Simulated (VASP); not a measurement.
# SrCuSn2 (Cmcm) in VASP: single point with r2SCAN

Aim: the single point of SrCuSn2 with r2SCAN.

All numbers are computed with VASP 6.6.1; they aren't measurements. Logs are shortened: lines on timing, memory, paths and dates and some standing lists are left out, and cuts for length are marked.

## 1. The cell of the first run

It takes space group Cmcm (No. 63, orthorhombic). The conventional cell has a = 4.576 Å, b = 19.067 Å, c = 4.484 Å, α = 90.00°, β = 90.00°, γ = 90.00°. Sr (site symmetry m2m) has 10 Sn at 3.43 to 3.68 Å and 5 Cu at 3.46 to 4.13 Å and 6 Sr at 4.48 to 4.68 Å within 4.7 Å. Cu (site symmetry m2m) has 5 Sn at 2.53 to 2.69 Å within 3.3 Å. Sn (site symmetry m2m) has 1 Cu at 2.53 Å and 2 Sn at 2.78 Å and 4 Sr at 3.43 Å within 3.5 Å. Within 3.6 Å of Sn (site symmetry m2m) lie 4 Cu at 2.65 to 2.69 Å and 4 Sn at 3.20 Å and 4 Sr at 3.52 to 3.55 Å.

## 2. Single point, r2SCAN

Contents of POSCAR:

```
SrCuSn2
1.0
    2.2878034900     -9.5334261600      0.0000000000
    2.2878034900      9.5334261600      0.0000000000
    0.0000000000      0.0000000000      4.4837511400
Sr Cu Sn
2 2 4
Direct
    0.6076104937      0.3923895063      0.2500000000
    0.3923895063      0.6076104937      0.7500000000
    0.8242305719      0.1757694281      0.2500000000
    0.1757694281      0.8242305719      0.7500000000
    0.9567447226      0.0432552774      0.2500000000
    0.0432552774      0.9567447226      0.7500000000
    0.2501011614      0.7498988386      0.2500000000
    0.7498988386      0.2501011614      0.7500000000
```

Contents of INCAR.step1:

```
  ALGO = Normal
  EDIFF = 1E-5
  ENCUT = 660
  GGA = PE
  GGA_COMPAT = F
  ISMEAR = -1
  KPAR = 4
  LASPH = T
  LCHARG = F
  LREAL = F
  LWAVE = T
  NBANDS = 59
  NELM = 120
  PREC = Accurate
  SIGMA = 0.1
```

Contents of INCAR.step2:

```
  ALGO = Normal
  EDIFF = 1E-6
  ENCUT = 660
  GGA_COMPAT = F
  ISIF = 2
  ISMEAR = -1
  ISTART = 1
  KPAR = 4
  LASPH = T
  LCHARG = T
  LMIXTAU = T
  LREAL = F
  LVHAR = T
  LWAVE = F
  METAGGA = R2SCAN
  NBANDS = 59
  NELM = 120
  PREC = Accurate
  SIGMA = 0.1
```

Contents of KPOINTS:

```
k-points
0
Gamma
  7 7 7
```

Potentials or basis: VASP PAW PBE potentials, release 64 (Sr_sv, Cu, Sn_d).

Run with:

```
> cat potpaw_PBE.64/Sr_sv/POTCAR potpaw_PBE.64/Cu/POTCAR potpaw_PBE.64/Sn_d/POTCAR > POTCAR
> cp INCAR.step1 INCAR
> mpirun -np 4 vasp_std > vasp.out
> cp INCAR.step2 INCAR
> mpirun -np 4 vasp_std > vasp.out
```

OUTCAR:

```text
EDIFF = 1E-6
   ENCUT = 660
   ISIF = 2
   ISMEAR = -1
   ISTART = 1
   LASPH = T
   LREAL = F
   METAGGA = R2SCAN
   NELM = 120
   PREC = Accurate

 ion  position               nearest neighbor table
   1  0.608  0.392  0.250-   6 3.43   6 3.43   6 3.43   6 3.43   4 3.46   4 3.46   4 3.46   4 3.46
                             8 3.52   8 3.52   7 3.55   7 3.55   5 3.68   5 3.68   2 4.68   2 4.68
   2  0.392  0.608  0.750-   5 3.43   5 3.43   5 3.43   5 3.43   3 3.46   3 3.46   3 3.46   3 3.46
                             7 3.52   7 3.52   8 3.55   8 3.55   6 3.68   6 3.68   1 4.68   1 4.68
   3  0.824  0.176  0.250-   5 2.53   8 2.65   8 2.65   7 2.69   7 2.69   2 3.46   2 3.46   2 3.46
                             2 3.46
   4  0.176  0.824  0.750-   6 2.53   7 2.65   7 2.65   8 2.69   8 2.69   1 3.46   1 3.46   1 3.46
                             1 3.46
   5  0.957  0.043  0.250-   3 2.53   6 2.78   6 2.78   2 3.43   2 3.43   2 3.43   2 3.43   1 3.68
                             1 3.68
   6  0.043  0.957  0.750-   4 2.53   5 2.78   5 2.78   1 3.43   1 3.43   1 3.43   1 3.43   2 3.68
                             2 3.68
   7  0.250  0.750  0.250-   4 2.65   4 2.65   3 2.69   3 2.69   8 3.20   8 3.20   8 3.20   8 3.20
                             2 3.52   2 3.52   1 3.55   1 3.55
   8  0.750  0.250  0.750-   3 2.65   3 2.65   4 2.69   4 2.69   7 3.20   7 3.20   7 3.20   7 3.20
                             1 3.52   1 3.52   2 3.55   2 3.55

  LATTYP: Found a base centered orthorhombic cell.
 ALAT       =     4.5756069800
 B/A-ratio  =     4.1670651355
 C/A-ratio  =     0.9799248842

  Lattice vectors:

 A1 = (   2.2878034900,  -9.5334261600,   0.0000000000)
 A2 = (   2.2878034900,   9.5334261600,   0.0000000000)
 A3 = (   0.0000000000,   0.0000000000,   4.4837511400)

Analysis of symmetry for initial positions (statically):
=====================================================================
 Subroutine PRICEL returns:
 Original cell was already a primitive cell.

 Routine SETGRP: Setting up the symmetry group for a
 base centered orthorhombic supercell.

 Subroutine GETGRP returns: Found  8 space group operations
 (whereof  4 operations were pure point group operations)
 out of a pool of  8 trial point group operations.

The static configuration has the point symmetry C_2h.
 The point group associated with its full space group is D_2h.

Analysis of symmetry for dynamics (positions and initial velocities):
=====================================================================
 Subroutine PRICEL returns:
 Original cell was already a primitive cell.

 Routine SETGRP: Setting up the symmetry group for a
 base centered orthorhombic supercell.

 Subroutine GETGRP returns: Found  8 space group operations
 (whereof  4 operations were pure point group operations)
 out of a pool of  8 trial point group operations.

The dynamic configuration has the point symmetry C_2h.
 The point group associated with its full space group is D_2h.

 Subroutine INISYM returns: Found  8 space group operations
 (whereof  4 operations are pure point group operations),
 and found     1 'primitive' translations

----------------------------------------------------------------------------------------

                                     Primitive cell

  volume of cell :     195.5867

  direct lattice vectors                    reciprocal lattice vectors
     2.287803490 -9.533426160  0.000000000     0.218550239 -0.052447042  0.000000000
     2.287803490  9.533426160  0.000000000     0.218550239  0.052447042  0.000000000
     0.000000000  0.000000000  4.483751140     0.000000000  0.000000000  0.223027543

  length of vectors
     9.804094000  9.804094000  4.483751140     0.224755198  0.224755198  0.223027543

  position of ions in fractional coordinates (direct lattice)
     0.607610494  0.392389506  0.250000000
     0.392389506  0.607610494  0.750000000
     0.824230572  0.175769428  0.250000000
     0.175769428  0.824230572  0.750000000
     0.956744723  0.043255277  0.250000000
     0.043255277  0.956744723  0.750000000
     0.250101161  0.749898839  0.250000000
     0.749898839  0.250101161  0.750000000

  ion indices of the primitive-cell ions
   primitive index   ion index
                 1           1
                 2           2
                 3           3
                 4           4
                 5           5
                 6           6
                 7           7
                 8           8

----------------------------------------------------------------------------------------

 KPOINTS: k-points

Automatic generation of k-mesh.
 Grid dimensions read from file:
 generate k-points for:    7    7    7

 Generating k-lattice:

  Cartesian coordinates                     Fractional coordinates (reciprocal lattice)
     0.031221463 -0.007492435  0.000000000     0.142857143  0.000000000  0.000000000
     0.031221463  0.007492435  0.000000000     0.000000000  0.142857143  0.000000000
     0.000000000  0.000000000  0.031861078     0.000000000  0.000000000  0.142857143

  Length of vectors
     0.032107885  0.032107885  0.031861078

  Shift w.r.t. Gamma in fractional coordinates (k-lattice)
     0.000000000  0.000000000  0.000000000

 Subroutine IBZKPT returns following result:
 ===========================================

 Found     64 irreducible k-points:

 Following reciprocal coordinates:
            Coordinates               Weight
  0.000000  0.000000  0.000000      1.000000
  0.142857  0.000000  0.000000      4.000000
  0.285714  0.000000  0.000000      4.000000
  0.428571  0.000000  0.000000      4.000000
  0.142857  0.142857  0.000000      2.000000
  0.285714  0.142857  0.000000      4.000000
[... 16 lines left out ...]
  0.428571  0.142857  0.142857      8.000000
 -0.428571  0.142857  0.142857      8.000000
 [... further k-points ...]
   k-points           NKPTS =     64   k-points in BZ     NKDIM =     64   number of bands    NBANDS=     59
   number of dos      NEDOS =    301   number of ions     NIONS =      8
   total plane-waves  NPLWV = 282240
   dimension x,y,z NGX =    84 NGY =   84 NGZ =   40
   dimension x,y,z NGXF=   168 NGYF=  168 NGZF=   80
   ions per type =               2   2   4
   NGX,Y,Z   is equivalent  to a cutoff of  14.24, 14.24, 14.83 a.u.
   NGXF,Y,Z  is equivalent  to a cutoff of  28.49, 28.49, 29.66 a.u.
 SYSTEM =  unknown system
   PREC   = accura    normal or accurate (medium, high low for compatibility)
   ISTART =      1    job   : 0-new  1-cont  2-samecut
   ICHARG =      0    charge: 1-file 2-atom 10-const
   ISPIN  =      1    spin polarized calculation?
   LNONCOLLINEAR =      F non collinear calculations
   LSORBIT =      F    spin-orbit coupling
   LASPH  =      T    aspherical Exc in radial PAW
   ENCUT  =  660.0 eV  48.51 Ry    6.96 a.u.  20.54 20.54  9.39*2*pi/ulx,y,z
   NELM   =    120;   NELMIN=  2; NELMDL=  0     # of ELM steps
   EDIFF  = 0.1E-05   stopping-criterion for ELM
   LREAL  =      F    real-space projection
   EDIFFG = 0.1E-04   stopping-criterion for IOM
   NSW    =      0    number of steps for IOM
   IBRION =     -1    ionic relax: 0-MD 1-quasi-New 2-CG
   NFREE  =      0    steps in history (QN), initial steepest desc. (CG)
   ISIF   =      2    stress and relaxation
   ISYM   =      2    0-nonsym 1-usesym 2-fastsym
   POTIM  = 0.5000    time-step for ionic-motion
   TEBEG  =    0.0;   TEEND  =   0.0 temperature during run
   PSTRESS=    0.0 pullay stress
   NELECT =      98.0000    total number of electrons
   NUPDOWN=      -1.0000    fix difference up-down
   EMIN   =  10.00;   EMAX   =-10.00  energy-range for DOS
   EFERMI =   0.00;   METHOD = LEGACY
   ISMEAR =    -1;   SIGMA  =   0.10  broadening in eV -4-tet -1-fermi 0-gaus
   EFERMI_NEDOS =   21; number of points for ismear=-14 and -15
   IALGO  =     38    algorithm
   IMIX   =      4    mixing-type and parameters
     AMIX     =   0.40;   BMIX     =  1.00
     AMIX_MAG =   1.60;   BMIX_MAG =  1.00
  volume/ion in A,a.u.               =      24.45       164.99
  Fermi-wavevector in a.u.,A,eV,Ry     =   1.300281  2.457174 23.003777  1.690730
  Thomas-Fermi vector in A             =   2.431490
   LORBIT       =      0    0 simple, 1 ext, 2 COOP (PROOUT), +10 PAW based schemes
   METAGGA = R2SCAN    functional components
   LHFCALC =     F    Hartree Fock is set to
   AEXX    =    0.0000 exact exchange contribution
   IVDW    =     0    specifies the selected vdW correction
   LEPSILON=     F    determine dielectric tensor
   LRPA    =     F    only Hartree local field effects (RPA)
 non-spin polarized calculation
  energy-cutoff  :      660.00
  volume of cell :      195.59
 maximum number of plane-waves:      7575
 NGX is ok and might be reduce to    84
   NGX = 41   NGY = 41   NGZ = 19

 number of electron      97.9999991 magnetization

 Free energy of the ion-electron system (eV)
  ---------------------------------------------------
  ext. energy  EPLUGINS =         0.00000000
  ---------------------------------------------------
  free energy    TOTEN  =      -154.56920447 eV

  energy without entropy =     -154.47270720  energy(sigma->0) =     -154.52095584

 E-fermi :   6.4535     XC(G=0): -10.9349

 val. band max:        6.4251413730   @ k =   0.4286   0.4286   0.1429
 cond. band min:       6.4820078236   @ k =  -0.4286   0.2857   0.4286
 fundamental gap:      0.0568664506
 Fermi energy:         6.4535480959

 k-point     1 :       0.0000    0.0000    0.0000
  band No.  band energies     occupation
      1     -30.4909      2.00000
      2     -30.4892      2.00000
      3     -15.7346      2.00000
      4     -15.6744      2.00000
      5     -15.6693      2.00000
      6     -15.5319      2.00000
[... 51 lines left out ...]
     58      10.7243      0.00000
     59      10.9608      0.00000

 k-point     2 :       0.1429    0.0000    0.0000
  band No.  band energies     occupation
      1     -30.4904      2.00000
      2     -30.4888      2.00000
      3     -15.7164      2.00000
      4     -15.6742      2.00000
      5     -15.6584      2.00000
      6     -15.5320      2.00000
[... 1360 lines left out ...]
      3     -15.6763      2.00000
      4     -15.6613      2.00000
      5     -15.6208      2.00000
      6     -15.5289      2.00000
[... 51 lines left out ...]
     58      10.8113      0.00000
     59      10.8434      0.00000

 [... further k-points ...]

------------------------ aborting loop because EDIFF is reached ----------------------------------------

  FORCE on cell =-STRESS in cart. coord.  units (eV):
  Direction    XX          YY          ZZ          XY          YZ          ZX
  --------------------------------------------------------------------------------------
  -------------------------------------------------------------------------------------
  Total        2.5786623      3.9612293      3.5320565      0.0000000     -0.0000000      0.0000000
  in kB       21.1234981     32.4490018     28.9333686      0.0000000     -0.0000000      0.0000000
  external PRESSURE =      27.5019562 kB  Pullay stress =       0.0000000 kB

 VOLUME and BASIS-vectors are now :
 -----------------------------------------------------------------------------
  energy-cutoff  :      660.00
  volume of cell :      195.59
      direct lattice vectors                 reciprocal lattice vectors
     2.287803490 -9.533426160  0.000000000     0.218550239 -0.052447042  0.000000000
     2.287803490  9.533426160  0.000000000     0.218550239  0.052447042  0.000000000
     0.000000000  0.000000000  4.483751140     0.000000000  0.000000000  0.223027543

 POSITION                                       TOTAL-FORCE (eV/Angst)
 -----------------------------------------------------------------------------------
      2.28780     -2.05179      1.12094         0.000000      0.006064     -0.000000
      2.28780      2.05179      3.36281         0.000000     -0.006064     -0.000000
      2.28780     -6.18206      1.12094         0.000000     -0.017044     -0.000000
      2.28780      6.18206      3.36281         0.000000      0.017044     -0.000000
      2.28780     -8.70868      1.12094         0.000000      0.004058      0.000000
      2.28780      8.70868      3.36281         0.000000     -0.004058     -0.000000
      2.28780      4.76478      1.12094         0.000000      0.002532     -0.000000
      2.28780     -4.76478      3.36281         0.000000     -0.002532     -0.000000
 -----------------------------------------------------------------------------------
    total drift:                                0.000000     -0.000000     -0.000000

  FREE ENERGIE OF THE ION-ELECTRON SYSTEM (eV)
  ---------------------------------------------------
  free  energy   TOTEN  =      -154.5692044740 eV

  energy  without entropy=     -154.4727071969  energy(sigma->0) =     -154.52095584
```

Wall time 27 min (4 MPI ranks of AMD EPYC 9R45 (Zen 5), shared host); peak memory 1.3 GiB.

Results:

| Quantity | Value |
| --- | --- |
| Free energy | -154.5692 eV |
| Pressure | 2.8 GPa |
| Largest force | 0.017 eV/Å |
| Band gap on the k mesh | zero (bands 49 and 50 overlap by 1.78 eV) |

Forces in eV/Å, atoms in the order of the input:
```
Sr   0.000  0.006  0.000
Sr   0.000 -0.006  0.000
Cu   0.000 -0.017  0.000
Cu   0.000  0.017  0.000
Sn   0.000  0.004  0.000
Sn   0.000 -0.004  0.000
Sn   0.000  0.003  0.000
Sn   0.000 -0.003  0.000
```

Stress tensor (GPa, compression positive):
```
2.11 0.00 0.00
0.00 3.24 0.00
0.00 0.00 2.89
```

Caveat: the PAW data sets were made with another functional, which shifts forces and pressure a little; spin-orbit coupling is left out, which moves the levels of the heavy elements.
